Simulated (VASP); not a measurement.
# AlPd (P2_13) in VASP: relaxation of cell and atoms with r2SCAN

Aim: the relaxation of cell and atoms of AlPd with r2SCAN.

Program: VASP 6.6.1. These are calculated values, not measurements. Logs are shortened: lines on timing, memory, paths and dates and some standing lists are left out, and cuts for length are marked.

**1. The cell of the first run**

Symmetry: P2_13, No. 198, cubic system. The conventional cell has a = 4.866 Å, b = 4.866 Å, c = 4.866 Å, α = 90.00°, β = 90.00°, γ = 90.00°. Al (site symmetry 3) has 7 Pd at 2.56 to 2.65 Å and 6 Al at 3.01 Å within 3.4 Å. Pd (site symmetry 3) has 7 Al at 2.56 to 2.65 Å and 6 Pd at 3.00 Å within 3.4 Å.

**2. Relaxation of cell and atoms, r2SCAN**

Contents of POSCAR:

```
AlPd
1.0
    4.8657922000      0.0000000000      0.0000000000
    0.0000000000      4.8657922000      0.0000000000
    0.0000000000      0.0000000000      4.8657922000
Al Pd
4 4
Direct
    0.8444530800      0.8444530800      0.8444530800
    0.6555469200      0.1555469200      0.3444530800
    0.3444530800      0.6555469200      0.1555469200
    0.1555469200      0.3444530800      0.6555469200
    0.1482295200      0.1482295200      0.1482295200
    0.3517704800      0.8517704800      0.6482295200
    0.6482295200      0.3517704800      0.8517704800
    0.8517704800      0.6482295200      0.3517704800
```

Contents of INCAR.step1:

```
PREC = Accurate ; ENCUT = 600
ISMEAR = 0 ; SIGMA = 0.1
LREAL = False ; LASPH = True
NELM = 60 ; GGA = PE
ALGO = Normal ; EDIFF = 1E-4
LWAVE = True ; LCHARG = False
```

Contents of INCAR.step2:

```
PREC = Accurate ; ENCUT = 600
EDIFF = 1E-6 ; ISMEAR = 0
SIGMA = 0.1 ; LREAL = False
LASPH = True ; NELM = 60
ALGO = Normal ; ISIF = 3
LWAVE = False ; LCHARG = False
METAGGA = R2SCAN ; LMIXTAU = True
IBRION = 2 ; NSW = 100
EDIFFG = -0.01 ; ISTART = 1
```

Contents of KPOINTS:

```
Automatic mesh
0
Gamma
  8 8 8
```

Potentials or basis: VASP PAW PBE potentials, release 64 (Al, Pd).

On the command line:

```console
$ cat potpaw_PBE.64/Al/POTCAR potpaw_PBE.64/Pd/POTCAR > POTCAR
$ cp INCAR.step1 INCAR
$ mpirun -np 1 vasp_std > vasp.out
$ cp INCAR.step2 INCAR
$ mpirun -np 1 vasp_std > vasp.out
```

OUTCAR:

```text
PREC = Accurate
   ENCUT = 600
   EDIFF = 1E-6
   ISMEAR = 0
   LREAL = False
   LASPH = True
   NELM = 60
   ISIF = 3
   METAGGA = R2SCAN
   IBRION = 2
   NSW = 100
   EDIFFG = -0.01
   ISTART = 1

 ion  position               nearest neighbor table
   1  0.844  0.844  0.844-   5 2.56   6 2.58   7 2.58   8 2.58   7 2.65   8 2.65   6 2.65   3 3.01
                             4 3.01   2 3.01   2 3.01   4 3.01   3 3.01
   2  0.656  0.156  0.344-   6 2.56   5 2.58   7 2.58   8 2.58   7 2.65   8 2.65   5 2.65   1 3.01
                             1 3.01   3 3.01   3 3.01   4 3.01   4 3.01
   3  0.344  0.656  0.156-   7 2.56   6 2.58   5 2.58   8 2.58   8 2.65   6 2.65   5 2.65   1 3.01
                             4 3.01   2 3.01   2 3.01   4 3.01   1 3.01
   4  0.156  0.344  0.656-   8 2.56   6 2.58   7 2.58   5 2.58   6 2.65   5 2.65   7 2.65   1 3.01
                             3 3.01   2 3.01   1 3.01   2 3.01   3 3.01
   5  0.148  0.148  0.148-   1 2.56   2 2.58   3 2.58   4 2.58   3 2.65   4 2.65   2 2.65   6 3.00
                             7 3.00   8 3.00   6 3.00   8 3.00   7 3.00
   6  0.352  0.852  0.648-   2 2.56   1 2.58   3 2.58   4 2.58   3 2.65   4 2.65   1 2.65   8 3.00
                             5 3.00   5 3.00   7 3.00   7 3.00   8 3.00
   7  0.648  0.352  0.852-   3 2.56   2 2.58   1 2.58   4 2.58   4 2.65   2 2.65   1 2.65   8 3.00
                             5 3.00   8 3.00   6 3.00   6 3.00   5 3.00
   8  0.852  0.648  0.352-   4 2.56   2 2.58   3 2.58   1 2.58   2 2.65   1 2.65   3 2.65   7 3.00
                             5 3.00   7 3.00   5 3.00   6 3.00   6 3.00

  LATTYP: Found a simple cubic cell.
 ALAT       =     4.8657922000

  Lattice vectors:

 A1 = (   4.8657922000,   0.0000000000,   0.0000000000)
 A2 = (   0.0000000000,   4.8657922000,   0.0000000000)
 A3 = (   0.0000000000,   0.0000000000,   4.8657922000)

Analysis of symmetry for initial positions (statically):
=====================================================================
 Subroutine PRICEL returns:
 Original cell was already a primitive cell.

 Routine SETGRP: Setting up the symmetry group for a
 simple cubic supercell.

 Subroutine GETGRP returns: Found 12 space group operations
 (whereof  3 operations were pure point group operations)
 out of a pool of 48 trial point group operations.

The static configuration has the point symmetry C_3 .
 The point group associated with its full space group is T   .

Analysis of symmetry for dynamics (positions and initial velocities):
=====================================================================
 Subroutine PRICEL returns:
 Original cell was already a primitive cell.

 Routine SETGRP: Setting up the symmetry group for a
 simple cubic supercell.

 Subroutine GETGRP returns: Found 12 space group operations
 (whereof  3 operations were pure point group operations)
 out of a pool of 48 trial point group operations.

The dynamic configuration has the point symmetry C_3 .
 The point group associated with its full space group is T   .

 Subroutine INISYM returns: Found 12 space group operations
 (whereof  3 operations are pure point group operations),
 and found     1 'primitive' translations

----------------------------------------------------------------------------------------

                                     Primitive cell

  volume of cell :     115.2022

  direct lattice vectors                    reciprocal lattice vectors
     4.865792200  0.000000000  0.000000000     0.205516380  0.000000000  0.000000000
     0.000000000  4.865792200  0.000000000     0.000000000  0.205516380  0.000000000
     0.000000000  0.000000000  4.865792200     0.000000000  0.000000000  0.205516380

  length of vectors
     4.865792200  4.865792200  4.865792200     0.205516380  0.205516380  0.205516380

  position of ions in fractional coordinates (direct lattice)
     0.844453080  0.844453080  0.844453080
     0.655546920  0.155546920  0.344453080
     0.344453080  0.655546920  0.155546920
     0.155546920  0.344453080  0.655546920
     0.148229520  0.148229520  0.148229520
     0.351770480  0.851770480  0.648229520
     0.648229520  0.351770480  0.851770480
     0.851770480  0.648229520  0.351770480

  ion indices of the primitive-cell ions
   primitive index   ion index
                 1           1
                 2           2
                 3           3
                 4           4
                 5           5
                 6           6
                 7           7
                 8           8

----------------------------------------------------------------------------------------

 KPOINTS: Automatic mesh

Automatic generation of k-mesh.
 Grid dimensions read from file:
 generate k-points for:    8    8    8

 Generating k-lattice:

  Cartesian coordinates                     Fractional coordinates (reciprocal lattice)
     0.025689548  0.000000000  0.000000000     0.125000000  0.000000000  0.000000000
     0.000000000  0.025689548  0.000000000     0.000000000  0.125000000  0.000000000
     0.000000000  0.000000000  0.025689548     0.000000000  0.000000000  0.125000000

  Length of vectors
     0.025689548  0.025689548  0.025689548

  Shift w.r.t. Gamma in fractional coordinates (k-lattice)
     0.000000000  0.000000000  0.000000000

 Subroutine IBZKPT returns following result:
 ===========================================

 Found     45 irreducible k-points:

 Following reciprocal coordinates:
            Coordinates               Weight
  0.000000  0.000000  0.000000      1.000000
  0.125000  0.000000  0.000000      6.000000
  0.250000  0.000000  0.000000      6.000000
  0.375000  0.000000  0.000000      6.000000
  0.500000  0.000000  0.000000      3.000000
  0.125000  0.125000  0.000000     12.000000
[... 16 lines left out ...]
  0.250000  0.125000  0.125000     24.000000
  0.375000  0.125000  0.125000     24.000000
 [... further k-points ...]
   k-points           NKPTS =     45   k-points in BZ     NKDIM =     45   number of bands    NBANDS=     31
   number of dos      NEDOS =    301   number of ions     NIONS =      8
   total plane-waves  NPLWV =  64000
   dimension x,y,z NGX =    40 NGY =   40 NGZ =   40
   dimension x,y,z NGXF=    80 NGYF=   80 NGZF=   80
   ions per type =               4   4
   NGX,Y,Z   is equivalent  to a cutoff of  13.67, 13.67, 13.67 a.u.
   NGXF,Y,Z  is equivalent  to a cutoff of  27.33, 27.33, 27.33 a.u.
 SYSTEM =  unknown system
   PREC   = accura    normal or accurate (medium, high low for compatibility)
   ISTART =      1    job   : 0-new  1-cont  2-samecut
   ICHARG =      0    charge: 1-file 2-atom 10-const
   ISPIN  =      1    spin polarized calculation?
   LNONCOLLINEAR =      F non collinear calculations
   LSORBIT =      F    spin-orbit coupling
   LASPH  =      T    aspherical Exc in radial PAW
   ENCUT  =  600.0 eV  44.10 Ry    6.64 a.u.   9.72  9.72  9.72*2*pi/ulx,y,z
   NELM   =     60;   NELMIN=  2; NELMDL=  0     # of ELM steps
   EDIFF  = 0.1E-05   stopping-criterion for ELM
   LREAL  =      F    real-space projection
   EDIFFG = -.1E-01   stopping-criterion for IOM
   NSW    =    100    number of steps for IOM
   IBRION =      2    ionic relax: 0-MD 1-quasi-New 2-CG
   NFREE  =      1    steps in history (QN), initial steepest desc. (CG)
   ISIF   =      3    stress and relaxation
   ISYM   =      2    0-nonsym 1-usesym 2-fastsym
   POTIM  = 0.5000    time-step for ionic-motion
   TEBEG  =    0.0;   TEEND  =   0.0 temperature during run
   PSTRESS=    0.0 pullay stress
   NELECT =      52.0000    total number of electrons
   NUPDOWN=      -1.0000    fix difference up-down
   EMIN   =  10.00;   EMAX   =-10.00  energy-range for DOS
   EFERMI =   0.00;   METHOD = LEGACY
   ISMEAR =     0;   SIGMA  =   0.10  broadening in eV -4-tet -1-fermi 0-gaus
   EFERMI_NEDOS =   21; number of points for ismear=-14 and -15
   IALGO  =     38    algorithm
   IMIX   =      4    mixing-type and parameters
     AMIX     =   0.40;   BMIX     =  1.00
     AMIX_MAG =   1.60;   BMIX_MAG =  1.00
  volume/ion in A,a.u.               =      14.40        97.18
  Fermi-wavevector in a.u.,A,eV,Ry     =   1.255806  2.373128 21.457034  1.577048
  Thomas-Fermi vector in A             =   2.389544
   LORBIT       =      0    0 simple, 1 ext, 2 COOP (PROOUT), +10 PAW based schemes
   METAGGA = R2SCAN    functional components
   LHFCALC =     F    Hartree Fock is set to
   AEXX    =    0.0000 exact exchange contribution
   IVDW    =     0    specifies the selected vdW correction
   LEPSILON=     F    determine dielectric tensor
   LRPA    =     F    only Hartree local field effects (RPA)
 conjugate gradient relaxation of ions
 non-spin polarized calculation
 Gauss-broadening in eV      SIGMA  =   0.10
  energy-cutoff  :      600.00
  volume of cell :      115.20
 maximum number of plane-waves:      3887
   NGX = 19   NGY = 19   NGZ = 19

--------------------------------------- Ionic step        1  -------------------------------------------

 number of electron      52.0000007 magnetization

 Free energy of the ion-electron system (eV)
  ---------------------------------------------------
  ext. energy  EPLUGINS =         0.00000000
  ---------------------------------------------------
  free energy    TOTEN  =      -126.24691536 eV

  energy without entropy =     -126.23553409  energy(sigma->0) =     -126.24122473

------------------------ aborting loop because EDIFF is reached ----------------------------------------

  FORCE on cell =-STRESS in cart. coord.  units (eV):
  Direction    XX          YY          ZZ          XY          YZ          ZX
  --------------------------------------------------------------------------------------
  -------------------------------------------------------------------------------------
  Total       -0.0858004     -0.0858004     -0.0858004     -0.0000000      0.0000000      0.0000000
  in kB       -1.1932712     -1.1932712     -1.1932712     -0.0000000      0.0000000      0.0000000
  external PRESSURE =      -1.1932712 kB  Pullay stress =       0.0000000 kB
[... 153 lines left out ...]
  energy  without entropy=     -126.2356567411  energy(sigma->0) =     -126.24134158

--------------------------------------- Ionic step        5  -------------------------------------------

 number of electron      52.0000006 magnetization

 Free energy of the ion-electron system (eV)
  ---------------------------------------------------
  ext. energy  EPLUGINS =         0.00000000
  ---------------------------------------------------
  free energy    TOTEN  =      -126.24708265 eV

  energy without entropy =     -126.23570554  energy(sigma->0) =     -126.24139410

 E-fermi :   9.9241     XC(G=0): -12.9857

 val. band max:        9.8901591870   @ k =   0.1250   0.1250   0.1250
 cond. band min:       9.9379350842   @ k =   0.2500   0.1250   0.0000
 fundamental gap:      0.0477758972
 Fermi energy:         9.9240792486

 k-point     1 :       0.0000    0.0000    0.0000
  band No.  band energies     occupation
      1      -0.7302      2.00000
      2       3.3253      2.00000
      3       3.3253      2.00000
      4       3.3253      2.00000
      5       4.8109      2.00000
      6       4.8109      2.00000
[... 805 lines left out ...]
     30      13.0944      0.00000
     31      14.0247      0.00000

 [... further k-points ...]

------------------------ aborting loop because EDIFF is reached ----------------------------------------

  FORCE on cell =-STRESS in cart. coord.  units (eV):
  Direction    XX          YY          ZZ          XY          YZ          ZX
  --------------------------------------------------------------------------------------
  -------------------------------------------------------------------------------------
  Total        0.0196689      0.0196689      0.0196689     -0.0000000      0.0000000     -0.0000000
  in kB        0.2737856      0.2737856      0.2737856     -0.0000000      0.0000000     -0.0000000
  external PRESSURE =       0.2737856 kB  Pullay stress =       0.0000000 kB
[... 23 lines left out ...]
  FREE ENERGIE OF THE ION-ELECTRON SYSTEM (eV)
  ---------------------------------------------------
  free  energy   TOTEN  =      -126.2470826528 eV

  energy  without entropy=     -126.2357055401  energy(sigma->0) =     -126.24139410

 reached required accuracy - stopping structural energy minimisation
```

Run time: 39 min. Hardware: 1 thread of Oxide Virtual Turin-like, shared host; peak memory 0.34 GiB.

Results:

```yaml
Free_energy: -126.2471 eV
Relaxed_volume: 14.39 Å³/atom
Relaxed_cell: a = 4.864 Å, b = 4.864 Å, c = 4.864 Å, α = 90.00°, β = 90.00°, γ = 90.00°
Space_group_after_relaxing_to_0.1_Å: P2_13 (No. 198)
Energy_gained_by_relaxing: 0.0 meV/atom
Ionic_steps: 5
Pressure_after_relaxing: 0.0 GPa
Largest_force_after_relaxing: 0.007 eV/Å
Band_gap_on_the_k_mesh: zero (bands 26 and 27 overlap by 1.48 eV)
```

Forces on the atoms (eV/Å):
```
Al   0.002  0.002  0.002
Al  -0.002 -0.002  0.002
Al   0.002 -0.002 -0.002
Al  -0.002  0.002 -0.002
Pd  -0.004 -0.004 -0.004
Pd   0.004  0.004 -0.004
Pd  -0.004  0.004  0.004
Pd   0.004 -0.004  0.004
```

The path:
```csv
step,energy change (eV),largest force (eV/Å),pressure (GPa),volume (Å³)
1,0.0000,0.0182,-0.12,115.20
2,-0.0001,0.0102,0.14,115.02
3,-0.0001,0.0117,0.09,115.06
4,-0.0001,0.0126,0.06,115.07
5,-0.0002,0.0072,0.03,115.10
```

Final structure:
```cif
data_structure
_symmetry_space_group_name_H-M 'P 1'
_symmetry_Int_Tables_number 1
_cell_length_a 4.8644
_cell_length_b 4.8644
_cell_length_c 4.8644
_cell_angle_alpha 90.000
_cell_angle_beta 90.000
_cell_angle_gamma 90.000
_cell_volume 115.10
loop_
_atom_site_label
_atom_site_type_symbol
_atom_site_fract_x
_atom_site_fract_y
_atom_site_fract_z
_atom_site_occupancy
Al1 Al 0.84459 0.84459 0.84459 1
Al2 Al 0.65541 0.15541 0.34459 1
Al3 Al 0.34459 0.65541 0.15541 1
Al4 Al 0.15541 0.34459 0.65541 1
Pd1 Pd 0.14805 0.14805 0.14805 1
Pd2 Pd 0.35195 0.85195 0.64805 1
Pd3 Pd 0.64805 0.35195 0.85195 1
Pd4 Pd 0.85195 0.64805 0.35195 1
```

Levels at points of the mesh, in eV from the Fermi level:
```
           k point  band 22  band 23  band 24  band 25  band 26  band 27  band 28  band 29  band 30  band 31
(0.00, 0.00, 0.00)    -1.64    -1.64    -1.64    -0.42    -0.42    -0.42     4.27     4.28     4.28     4.28
(0.50, 0.00, 0.00)    -2.46    -1.63    -1.63    -0.56    -0.56     1.33     1.33     2.32     2.32     5.46
(0.50, 0.50, 0.00)    -2.63    -2.47    -2.47     0.41     0.41     1.00     1.00     3.19     3.19     3.46
(0.50, 0.50, 0.50)    -2.67    -2.67    -2.67    -1.07    -1.07    -1.07    -1.07     7.26     7.26     7.26
```

Caveat: the PAW data sets were made with another functional, which shifts forces and pressure a little.

The gap in the log of VASP goes by the Fermi energy; the results here count the filled bands.